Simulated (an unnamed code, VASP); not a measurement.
# TiS2: VASP beside the unnamed code, part 2 of 2

Aim: how closely do two programs agree when they are given the same cell, functional and k mesh? The structure shown is the start of the unnamed-code relaxation below; VASP solves that cell, so the two are compared at the walk's first step.

VASP 6.6.1 and the unnamed code.

So far. Step 4 (Comparison): The forces differ by 4.5 meV/Å r.m.s., which is 3.7 % of the r.m.s. force of 0.124 eV/Å (both taken over all components).

## (6) VASP: single point, PBE with D3(BJ), start cell, pair 2

Level of this step: PBE with D3(BJ), no spin polarisation; plane waves and PAW (S, Ti_sv) (VASP).

The same cell, functional, mesh and smearing now go to VASP, with its own data sets.

Input file INCAR:

```
SYSTEM = TiS2
PREC = Accurate
ENCUT = 400
EDIFF = 1E-06
NELM = 120
ISMEAR = 1
SIGMA = 0.2
LREAL = .FALSE.
ALGO = Normal
GGA = PE
IVDW = 12
NBANDS = 18
LASPH = .TRUE.
LORBIT = 11
LWAVE = .FALSE.
LCHARG = .FALSE.
ISIF = 2
GGA_COMPAT = .FALSE.
KPAR = 2
```

Input file POSCAR:

```
TiS2
1.0
    3.3078360000      0.0000000000      0.0000000000
   -1.6539180000      2.8646700000      0.0000000000
    0.0000000000      0.0000000000      5.3585710000
S Ti
2 1
Direct
    0.3333333333      0.6666666667      0.2654439029
    0.6666666667      0.3333333333      0.7345560971
    0.0000000000      0.0000000000      0.0000000000
```

Input file KPOINTS:

```
Automatic mesh
0
Gamma
15 15 8
0 0 0
```

PAW data sets: S and Ti_sv (PBE family, release 64).

The run is started by

```sh
> mpirun -np 2 vasp_std
```

Numbers of over 12 decimals in the logs are rounded to 6 here.

The log of the run:

```text
[... set-up lines as in an earlier step ...]
 entering main loop
       N       E                     dE             d eps       ncg     rms          rms(c)
DAV:   1     0.188539199587E+03    0.18854E+03   -0.10307E+04  6920   0.115E+03
DAV:   2    -0.517850031197E+01   -0.19372E+03   -0.18839E+03  7456   0.325E+02
DAV:   3    -0.224795312383E+02   -0.17301E+02   -0.16910E+02  9706   0.946E+01
DAV:   4    -0.230744908521E+02   -0.59496E+00   -0.59388E+00  9072   0.166E+01
[...]
DAV:  13    -0.197527203948E+02   -0.34172E-05   -0.16536E-04  7808   0.985E-02    0.389E-02
DAV:  14    -0.197527098670E+02    0.10528E-04   -0.43303E-05  9108   0.417E-02    0.114E-02
DAV:  15    -0.197527099601E+02   -0.93135E-07   -0.11019E-06  4478   0.888E-03
   1 F= -.21064135E+02 E0= -.21064743E+02  d E =0.182481E-02
```

Parts of OUTCAR (step 6):

```text
 Edisp (eV)   -1.31142

  Total       1.34112     1.34112     1.42039     0.00000     0.00000    -0.00000
  in kB      42.31664    42.31664    44.81771     0.00000     0.00000    -0.00000
  external pressure =       43.15 kB  Pullay stress =        0.00 kB

 POSITION                                       TOTAL-FORCE (eV/Angst)
 -----------------------------------------------------------------------------------
     -0.00000      1.90978      1.42240         0.000000     -0.000000      0.258175
      1.65392      0.95489      3.93617        -0.000000      0.000000     -0.258175
      0.00000      0.00000      0.00000        -0.000000      0.000000      0.000000
 -----------------------------------------------------------------------------------
    total drift:                                0.000000      0.000000     -0.000000

  FREE ENERGIE OF THE ION-ELECTRON SYSTEM (eV)
  ---------------------------------------------------
  free  energy   TOTEN  =       -21.0641347424 eV

  energy  without entropy=      -21.0659595484  energy(sigma->0) =      -21.06474301

[... 1 part as in an earlier step ...]

[... 2 further parts left out ...]
[key lines of the parts left out:]
E-fermi :   6.8870
```

The run ends at a pressure of 4.32 GPa, with forces up to 0.26 eV/Å.

## (7) Comparison

Forces (eV/Å; atoms numbered as in POSCAR):

| atom | unnamed code x, y, z | VASP x, y, z |
| --- | --- | --- |
| S1 | 0.000, 0.000, 0.248 | 0.000, 0.000, 0.258 |
| S2 | 0.000, 0.000, -0.248 | 0.000, 0.000, -0.258 |
| Ti3 | 0.000, 0.000, 0.000 | 0.000, 0.000, 0.000 |

The forces differ by 4.9 meV/Å r.m.s., which is 4.0 % of the r.m.s. force of 0.122 eV/Å (both taken over all components).

## (8) the unnamed code: relaxation, PBE with D3(BJ)

The two programs are compared at the cell with which this relaxation starts, whose forces are those of its first step. The cell compared in this pair holds 57.26 Å³, against 50.78 Å³ for the pair before.

The structure compared here is the start of the unnamed-code relaxation; VASP solves that cell, so the two are compared at the walk's first step.

Input file input.yaml:

```yaml
crystal:
  lattice:
    - [3.4026620304, 0.0, 0.0]
    - [-1.7013310152, 2.9467917589, 0.0]
    - [0.0, 0.0, 5.7105429791]
  atoms:
    - { symbol: S, position: [0.3333333333, 0.6666666667, 0.2511275137] }
    - { symbol: S, position: [0.6666666667, 0.3333333333, 0.7488724863] }
    - { symbol: Ti, position: [0.0, 0.0, 0.0] }
kpoints:
  mp_grid: { grid: [15, 15, 8] }
hamiltonian:
  xc: pbe
  dispersion: d3bj
  pseudopotentials: { kind: paw, paw: { folder: soft_1 } }
scf:
  occupations: { method: methfessel_paxton, width: 0.2 }
output:
  forces: true
  stress: true
  eigenvalues: true
relax:
  adjacent_minimum: "off"
  f_tol: 0.001
  max_steps: 60
  cell: { stress_tol: 0.01, fix: [volume] }
```

The run is started by

```sh
> dft run input.yaml --threads 4 --pin off --max-ram 10240MiB --backend cpu --events-out ev --progress --plain --runs-dir out
```

The log of the run:

```text
[...]
Crystal: 3 atoms, lattice volume = 57.259 Å³
Basis set: ecut = 420 eV, 1123 PW (Γ), exchange–correlation on 48×48×80 points (8 copies of the dense FFT grid, shifted against one another)
Bands: 16, of which v1, the nominal top of the filled ones, is band 12 counted from 1 (11 counted from 0)
Symmetry: 12 space group operations
[...]
k-points: 192 of 1800
[...]
--- Relaxed structure (3 steps of the walk, 3 accepted, 1 SCFs on fresh bases) ---
[...]
cell:  # Å, volume = 57.2593 Å³
    - [3.388753, 0, 1.5505476395510064e-18]
    - [-1.694377, 2.934746, -7.752738197755048e-19]
    - [2.6022181625942154e-18, 0, 5.757516]
  atoms:
    - { symbol: S, position: [0.333333, 0.666667, 0.247320] }
    - { symbol: S, position: [0.666667, 0.333333, 0.752680] }
    - { symbol: Ti, position: [0, 0, 0] }
[key lines of the parts left out:]
SCF converged after 7 iterations
Free energy (F): -4308.823355 eV
Fermi energy:    7.790308 eV
P = ⅓ Tr σ = -1.6616 GPa (-16.616 kbar)
```

The job ended after 13 s (4 threads of Intel Xeon at 2.70GHz, shared host; peak memory 0.52 GiB).

## (9) VASP: single point, PBE with D3(BJ), start cell, pair 3

The same cell, functional, mesh and smearing now go to VASP, with its own data sets.

INCAR is that of step 6.

Input file POSCAR:

```
TiS2
1.0
    3.4026620000      0.0000000000      0.0000000000
   -1.7013310000      2.9467920000      0.0000000000
    0.0000000000      0.0000000000      5.7105430000
S Ti
2 1
Direct
    0.3333333333      0.6666666667      0.2511274322
    0.6666666667      0.3333333333      0.7488725678
    0.0000000000      0.0000000000      0.0000000000
```

KPOINTS is that of step 6.

The run is started by

```sh
> mpirun -np 2 vasp_std
```

The log of the run:

```text
[... set-up lines as in an earlier step ...]
 entering main loop
       N       E                     dE             d eps       ncg     rms          rms(c)
DAV:   1     0.184577995307E+03    0.18458E+03   -0.10207E+04  6912   0.112E+03
DAV:   2    -0.617695224611E+01   -0.19075E+03   -0.18589E+03  7538   0.315E+02
DAV:   3    -0.231263704364E+02   -0.16949E+02   -0.16602E+02  9686   0.934E+01
DAV:   4    -0.237258540799E+02   -0.59948E+00   -0.59915E+00  9364   0.165E+01
[...]
DAV:  14    -0.199218231351E+02    0.59374E-04   -0.25078E-04 10074   0.116E-01    0.120E-02
DAV:  15    -0.199218243930E+02   -0.12580E-05   -0.65534E-06  7672   0.213E-02    0.101E-02
DAV:  16    -0.199218237820E+02    0.61106E-06   -0.57488E-06  6492   0.160E-02
   1 F= -.21077047E+02 E0= -.21077876E+02  d E =0.248712E-02
```

Parts of OUTCAR (step 9):

```text
 Edisp (eV)   -1.15522

  Total      -1.16757    -1.16757    -1.12345    -0.00000    -0.00000     0.00000
  in kB     -32.66981   -32.66982   -31.43533    -0.00000    -0.00000     0.00000
  external pressure =      -32.26 kB  Pullay stress =        0.00 kB

 POSITION                                       TOTAL-FORCE (eV/Angst)
 -----------------------------------------------------------------------------------
     -0.00000      1.96453      1.43407        -0.000000     -0.000000     -0.198297
      1.70133      0.98226      4.27647         0.000000      0.000000      0.198297
      0.00000      0.00000      0.00000         0.000000      0.000000      0.000000
 -----------------------------------------------------------------------------------
    total drift:                               -0.000000      0.000000      0.000000

  FREE ENERGIE OF THE ION-ELECTRON SYSTEM (eV)
  ---------------------------------------------------
  free  energy   TOTEN  =       -21.0770472197 eV

  energy  without entropy=      -21.0795343365  energy(sigma->0) =      -21.07787626

[... 1 part as in an earlier step ...]

[... 2 further parts left out ...]
[key lines of the parts left out:]
E-fermi :   5.4514
```

The run ends at a pressure of -3.23 GPa, with forces up to 0.20 eV/Å.

## (10) Comparison

Forces (eV/Å; atoms numbered as in POSCAR):

```csv
atom,"unnamed code x, y, z","VASP x, y, z"
S1,"0.000, 0.000, -0.212","0.000, 0.000, -0.198"
S2,"0.000, 0.000, 0.212","0.000, 0.000, 0.198"
Ti3,"0.000, 0.000, 0.000","0.000, 0.000, 0.000"
```

The forces differ by 6.3 meV/Å r.m.s., which is 6.8 % of the r.m.s. force of 0.093 eV/Å (both taken over all components).

## (11) Results

```json
{
 "r.m.s. force difference (single point, PBE with D3(BJ), start cell, pair 1)": "4.5 meV/Å",
 "r.m.s. force difference (single point, PBE with D3(BJ), start cell, pair 2)": "4.9 meV/Å",
 "r.m.s. force difference (single point, PBE with D3(BJ), start cell, pair 3)": "6.3 meV/Å"
}
```

The r.m.s. force difference is 6.3 meV/Å (single point, PBE with D3(BJ), start cell, pair 3), within the 12 meV/Å picked in this series as the mark of a large difference. 9 further pairs of this series are not shown here. How closely two codes agree says nothing of how well the functional describes the real material.

[Lines on the potential files, build, host, timing and source positions are cut from VASP's logs without a mark.]

[Logs are printed without paths, hosts, clocks, repeated set-up lines and the standing remarks that a program may print on its own settings, such as how far it seeks lower states.]

[Hosts, paths, dates, database ids (printed as entryN), source tags and the programs' standing remarks are cut or masked in the printed files.]

[VASP runs that did not converge can be left out without a line of their own.]
